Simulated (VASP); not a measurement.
# CuSnF6 (P-1) in VASP: single point with r2SCAN

Aim: the single point of CuSnF6 with r2SCAN.

Everything below comes from runs of VASP 6.6.1. Logs are shortened: lines on timing, memory, paths and dates and some standing lists are left out, and cuts for length are marked.

## (1) The cell of the first run

The typed cell holds 8 atoms: a = 5.593 Å, b = 5.188 Å, c = 5.349 Å, α = 120.21°, β = 92.52°, γ = 116.33°.

## (2) Single point, r2SCAN

Contents of POSCAR:

```
CuSnF6
1.0
    5.5927454900      0.0000000000      0.0000000000
   -2.3011967700      4.6499974300      0.0000000000
   -0.2351737800     -3.1193047600      4.3387428000
F Sn Cu
6 1 1
Direct
    0.7480000000      0.1180000000      0.8710000000
    0.2520000000      0.8820000000      0.1290000000
    0.7370000000      0.8760000000      0.2660000000
    0.2630000000      0.1240000000      0.7340000000
    0.2500000000      0.4970000000      0.3640000000
    0.7500000000      0.5030000000      0.6360000000
    0.5000000000      0.0000000000      0.5000000000
    0.0000000000      0.0000000000      0.0000000000
```

Contents of INCAR.step1:

```
SYSTEM = CuSnF6
PREC = Accurate
ENCUT = 520
ISMEAR = -5
SIGMA = 0.1
LREAL = .False.
LASPH = .True.
NELM = 60
NBANDS = 44
GGA = PE
ALGO = Normal
EDIFF = 1E-4
LWAVE = .True.
LCHARG = .False.
```

Contents of INCAR.step2:

```
SYSTEM = CuSnF6
PREC = Accurate
ENCUT = 520
EDIFF = 1E-7
ISMEAR = -5
SIGMA = 0.1
LREAL = .False.
LASPH = .True.
NELM = 60
ALGO = Normal
ISIF = 2
LWAVE = .False.
LCHARG = .False.
METAGGA = R2SCAN
LMIXTAU = .True.
NBANDS = 44
ISTART = 1
```

Contents of KPOINTS:

```
regular mesh
0
Gamma
  4 5 4
  0 0 0
```

Potentials or basis: VASP PAW PBE potentials, release 64 (F, Sn_d, Cu).

Run with:

```console
cat potpaw_PBE.64/F/POTCAR potpaw_PBE.64/Sn_d/POTCAR potpaw_PBE.64/Cu/POTCAR > POTCAR
cp INCAR.step1 INCAR
mpirun -np 1 vasp_std > vasp.out
cp INCAR.step2 INCAR
mpirun -np 1 vasp_std > vasp.out
```

OUTCAR:

```text
SYSTEM = CuSnF6
   PREC = Accurate
   ENCUT = 520
   EDIFF = 1E-7
   ISMEAR = -5
   LREAL = .False.
   LASPH = .True.
   NELM = 60
   ISIF = 2
   METAGGA = R2SCAN
   ISTART = 1

 ion  position               nearest neighbor table
   1  0.748  0.118  0.871-   8 1.99   7 2.00
   2  0.252  0.882  0.129-   8 1.99   7 2.00
   3  0.737  0.876  0.266-   7 1.96   8 2.21
   4  0.263  0.124  0.734-   7 1.96   8 2.21
   5  0.250  0.497  0.364-   8 1.98   7 2.01
   6  0.750  0.503  0.636-   8 1.98   7 2.01
   7  0.500  0.000  0.500-   3 1.96   4 1.96   1 2.00   2 2.00   6 2.01   5 2.01
   8  0.000  0.000  0.000-   5 1.98   6 1.98   1 1.99   2 1.99   3 2.21   4 2.21

  LATTYP: Found a triclinic cell.
 ALAT       =     5.2536544140
 B/A-ratio  =     0.9875515004
 C/A-ratio  =     1.0513648650
 COS(alpha) =     0.0029450317
 COS(beta)  =     0.4623107095
 COS(gamma) =     0.4752637652

  Lattice vectors:

 A1 = (   2.5363705500,  -1.5306926700,  -4.3387428000)
 A2 = (   2.3011967700,  -4.6499974300,   0.0000000000)
 A3 = (  -3.0563749400,  -1.5306926700,  -4.3387428000)

Analysis of symmetry for initial positions (statically):
=====================================================================
 Subroutine PRICEL returns:
 Original cell was already a primitive cell.

 Routine SETGRP: Setting up the symmetry group for a
 triclinic supercell.

 Subroutine GETGRP returns: Found  2 space group operations
 (whereof  2 operations were pure point group operations)
 out of a pool of  2 trial point group operations.

The static configuration has the point symmetry S_2 .

Analysis of symmetry for dynamics (positions and initial velocities):
=====================================================================
 Subroutine PRICEL returns:
 Original cell was already a primitive cell.

 Routine SETGRP: Setting up the symmetry group for a
 triclinic supercell.

 Subroutine GETGRP returns: Found  2 space group operations
 (whereof  2 operations were pure point group operations)
 out of a pool of  2 trial point group operations.

The dynamic configuration has the point symmetry S_2 .

 Subroutine INISYM returns: Found  2 space group operations
 (whereof  2 operations are pure point group operations),
 and found     1 'primitive' translations

----------------------------------------------------------------------------------------

                                     Primitive cell

  volume of cell :     112.8344

  direct lattice vectors                    reciprocal lattice vectors
     5.592745490  0.000000000  0.000000000     0.178803059  0.088486290  0.073308217
    -2.301196770  4.649997430  0.000000000     0.000000000  0.215053882  0.154611285
    -0.235173780 -3.119304760  4.338742800     0.000000000  0.000000000  0.230481512

  length of vectors
     5.592745490  5.188254299  5.348837068     0.212542824  0.264863779  0.230481512

  position of ions in fractional coordinates (direct lattice)
     0.748000000  0.118000000  0.871000000
     0.252000000  0.882000000  0.129000000
     0.737000000  0.876000000  0.266000000
     0.263000000  0.124000000  0.734000000
     0.250000000  0.497000000  0.364000000
     0.750000000  0.503000000  0.636000000
     0.500000000  0.000000000  0.500000000
     0.000000000  0.000000000  0.000000000

  ion indices of the primitive-cell ions
   primitive index   ion index
                 1           1
                 2           2
                 3           3
                 4           4
                 5           5
                 6           6
                 7           7
                 8           8

----------------------------------------------------------------------------------------

 KPOINTS: regular mesh

Automatic generation of k-mesh.
 Grid dimensions read from file:
 generate k-points for:    4    5    4

 Generating k-lattice:

  Cartesian coordinates                     Fractional coordinates (reciprocal lattice)
     0.044700765  0.022121572  0.018327054     0.250000000 -0.000000000  0.000000000
     0.000000000  0.043010776  0.030922257     0.000000000  0.200000000  0.000000000
     0.000000000  0.000000000  0.057620378     0.000000000  0.000000000  0.250000000

  Length of vectors
     0.053135706  0.052972756  0.057620378

  Shift w.r.t. Gamma in fractional coordinates (k-lattice)
     0.000000000  0.000000000  0.000000000

 TETIRR: Found    240 inequivalent tetrahedra from      480

 Subroutine IBZKPT returns following result:
 ===========================================

 Found     42 irreducible k-points:

 Following reciprocal coordinates:
            Coordinates               Weight
  0.000000  0.000000  0.000000      1.000000
  0.250000 -0.000000 -0.000000      2.000000
  0.500000 -0.000000 -0.000000      1.000000
  0.000000  0.200000 -0.000000      2.000000
  0.250000  0.200000  0.000000      2.000000
  0.500000  0.200000 -0.000000      2.000000
[... 16 lines left out ...]
 -0.250000  0.400000  0.250000      2.000000
  0.000000 -0.400000  0.250000      2.000000
 [... further k-points ...]
   k-points           NKPTS =     42   k-points in BZ     NKDIM =     42   number of bands    NBANDS=     44
   number of dos      NEDOS =    301   number of ions     NIONS =      8
   total plane-waves  NPLWV =  67200
   dimension x,y,z NGX =    42 NGY =   40 NGZ =   40
   dimension x,y,z NGXF=    84 NGYF=   80 NGZF=   80
   ions per type =               6   1   1
   NGX,Y,Z   is equivalent  to a cutoff of  12.48, 12.82, 12.43 a.u.
   NGXF,Y,Z  is equivalent  to a cutoff of  24.97, 25.63, 24.86 a.u.
 SYSTEM =  CuSnF6
   PREC   = accura    normal or accurate (medium, high low for compatibility)
   ISTART =      1    job   : 0-new  1-cont  2-samecut
   ICHARG =      0    charge: 1-file 2-atom 10-const
   ISPIN  =      1    spin polarized calculation?
   LNONCOLLINEAR =      F non collinear calculations
   LSORBIT =      F    spin-orbit coupling
   LASPH  =      T    aspherical Exc in radial PAW
   ENCUT  =  520.0 eV  38.22 Ry    6.18 a.u.  10.40  9.65  9.95*2*pi/ulx,y,z
   NELM   =     60;   NELMIN=  2; NELMDL=  0     # of ELM steps
   EDIFF  = 0.1E-06   stopping-criterion for ELM
   LREAL  =      F    real-space projection
   EDIFFG = 0.1E-05   stopping-criterion for IOM
   NSW    =      0    number of steps for IOM
   IBRION =     -1    ionic relax: 0-MD 1-quasi-New 2-CG
   NFREE  =      0    steps in history (QN), initial steepest desc. (CG)
   ISIF   =      2    stress and relaxation
   ISYM   =      2    0-nonsym 1-usesym 2-fastsym
   POTIM  = 0.5000    time-step for ionic-motion
   TEBEG  =    0.0;   TEEND  =   0.0 temperature during run
   PSTRESS=    0.0 pullay stress
   NELECT =      67.0000    total number of electrons
   NUPDOWN=      -1.0000    fix difference up-down
   EMIN   =  10.00;   EMAX   =-10.00  energy-range for DOS
   EFERMI =   0.00;   METHOD = LEGACY
   ISMEAR =    -5;   SIGMA  =   0.10  broadening in eV -4-tet -1-fermi 0-gaus
   EFERMI_NEDOS =   21; number of points for ismear=-14 and -15
   IALGO  =     38    algorithm
   IMIX   =      4    mixing-type and parameters
     AMIX     =   0.40;   BMIX     =  1.00
     AMIX_MAG =   1.60;   BMIX_MAG =  1.00
  volume/ion in A,a.u.               =      14.10        95.18
  Fermi-wavevector in a.u.,A,eV,Ry     =   1.376002  2.600268 25.761036  1.893383
  Thomas-Fermi vector in A             =   2.501287
   LORBIT       =      0    0 simple, 1 ext, 2 COOP (PROOUT), +10 PAW based schemes
   METAGGA = R2SCAN    functional components
   LHFCALC =     F    Hartree Fock is set to
   AEXX    =    0.0000 exact exchange contribution
   IVDW    =     0    specifies the selected vdW correction
   LEPSILON=     F    determine dielectric tensor
   LRPA    =     F    only Hartree local field effects (RPA)
 non-spin polarized calculation
 Fermi weights with tetrahedron method with Bloechl corrections
  energy-cutoff  :      520.00
  volume of cell :      112.83
 maximum number of plane-waves:      3054
 NGX is ok and might be reduce to    42
   NGX = 21   NGY = 19   NGZ = 19

 number of electron      66.9999986 magnetization

 Free energy of the ion-electron system (eV)
  ---------------------------------------------------
  ext. energy  EPLUGINS =         0.00000000
  ---------------------------------------------------
  free energy    TOTEN  =       -72.25533149 eV

  energy without entropy =      -72.25533149  energy(sigma->0) =      -72.25533149

 E-fermi :  -0.1803     XC(G=0):  -9.7175

 val. band max:       -0.1750421026   @ k =   0.0000  -0.4000   0.2500
 cond. band min:      -0.1727523101   @ k =   0.2500  -0.4000   0.2500
 fundamental gap:      0.0022897925
 Fermi energy:        -0.1803392786

 k-point     1 :       0.0000    0.0000    0.0000
  band No.  band energies     occupation
      1     -24.3447      2.00000
      2     -24.2658      2.00000
      3     -24.0706      2.00000
      4     -23.7103      2.00000
      5     -23.6767      2.00000
      6     -23.2165      2.00000
[... 36 lines left out ...]
     43      13.6914      0.00000
     44      14.1976      0.00000

 k-point     2 :       0.2500   -0.0000   -0.0000
  band No.  band energies     occupation
      1     -24.3046      2.00000
      2     -24.2678      2.00000
      3     -24.0479      2.00000
      4     -23.7725      2.00000
      5     -23.6629      2.00000
      6     -23.2344      2.00000
[... 36 lines left out ...]
     43      13.5648      0.00000
     44      14.2687      0.00000

 k-point     3 :       0.5000   -0.0000   -0.0000
  band No.  band energies     occupation
      1     -24.2983      2.00000
      2     -24.2322      2.00000
      3     -23.9759      2.00000
      4     -23.8919      2.00000
      5     -23.6480      2.00000
      6     -23.2512      2.00000
[... 976 lines left out ...]
     43      13.8332      0.00000
     44      14.4240      0.00000

 k-point    24 :       0.0000   -0.4000    0.2500
  band No.  band energies     occupation
      1     -24.3325      2.00000
      2     -24.2155      2.00000
      3     -24.0123      2.00000
      4     -23.8108      2.00000
      5     -23.6840      2.00000
      6     -23.2266      2.00000
[... 36 lines left out ...]
     43      13.3830      0.00000
     44      14.3321      0.00000

 [... further k-points ...]

------------------------ aborting loop because EDIFF is reached ----------------------------------------

  FORCE on cell =-STRESS in cart. coord.  units (eV):
  Direction    XX          YY          ZZ          XY          YZ          ZX
  --------------------------------------------------------------------------------------
  -------------------------------------------------------------------------------------
  Total       -2.1998157     -2.5843868     -2.2968140     -0.0401916     -0.2021558     -0.1691660
  in kB      -31.2359844    -36.6966499    -32.6132995     -0.5706946     -2.8704839     -2.4020493
  external PRESSURE =     -33.5153113 kB  Pullay stress =       0.0000000 kB

 VOLUME and BASIS-vectors are now :
 -----------------------------------------------------------------------------
  energy-cutoff  :      520.00
  volume of cell :      112.83
      direct lattice vectors                 reciprocal lattice vectors
     5.592745490  0.000000000  0.000000000     0.178803059  0.088486290  0.073308217
    -2.301196770  4.649997430  0.000000000     0.000000000  0.215053882  0.154611285
    -0.235173780 -3.119304760  4.338742800     0.000000000  0.000000000  0.230481512

 POSITION                                       TOTAL-FORCE (eV/Angst)
 -----------------------------------------------------------------------------------
      3.70700     -2.16821      3.77904         0.216832     -0.131989      0.021212
     -0.65062      3.69891      0.55970        -0.216832      0.131989     -0.021212
      2.04345      3.24366      1.15411         0.105092      0.161291     -0.132505
      1.01293     -1.71297      3.18464        -0.105092     -0.161291      0.132505
      0.16889      1.17562      1.57930        -0.011072     -0.012439     -0.217209
      2.88749      0.35507      2.75944         0.011072      0.012439      0.217209
      2.67879     -1.55965      2.16937        -0.000000      0.000000      0.000000
      0.00000      0.00000      0.00000        -0.000000      0.000000      0.000000
 -----------------------------------------------------------------------------------
    total drift:                               -0.000000      0.000000     -0.000000

  FREE ENERGIE OF THE ION-ELECTRON SYSTEM (eV)
  ---------------------------------------------------
  free  energy   TOTEN  =       -72.2553314926 eV

  energy  without entropy=      -72.2553314926  energy(sigma->0) =      -72.25533149
```

It took 16 min on 1 thread of Intel Xeon Platinum 8488C (Sapphire Rapids), shared host; peak memory 0.38 GiB.

What came out:

```yaml
Free_energy: -72.2553 eV
Pressure: -3.4 GPa
Largest_force: 0.255 eV/Å
Band_gap_on_the_k_mesh: zero (an odd number of electrons rules out a gap without spin polarisation)
```

Forces on the atoms (eV/Å):
```
F    0.217 -0.132  0.021
F   -0.217  0.132 -0.021
F    0.105  0.161 -0.133
F   -0.105 -0.161  0.133
F   -0.011 -0.012 -0.217
F    0.011  0.012  0.217
Sn   0.000  0.000  0.000
Cu   0.000  0.000  0.000
```

Caveat: the cell stands under tension; the PAW data sets were made with another functional, which shifts forces and pressure a little; spin-orbit coupling is left out, which moves the levels of the heavy elements; an odd number of electrons without spin polarisation forces a metal; a magnetic or distorted state may lie lower; tetrahedron occupations give inexact forces and stress in metals.
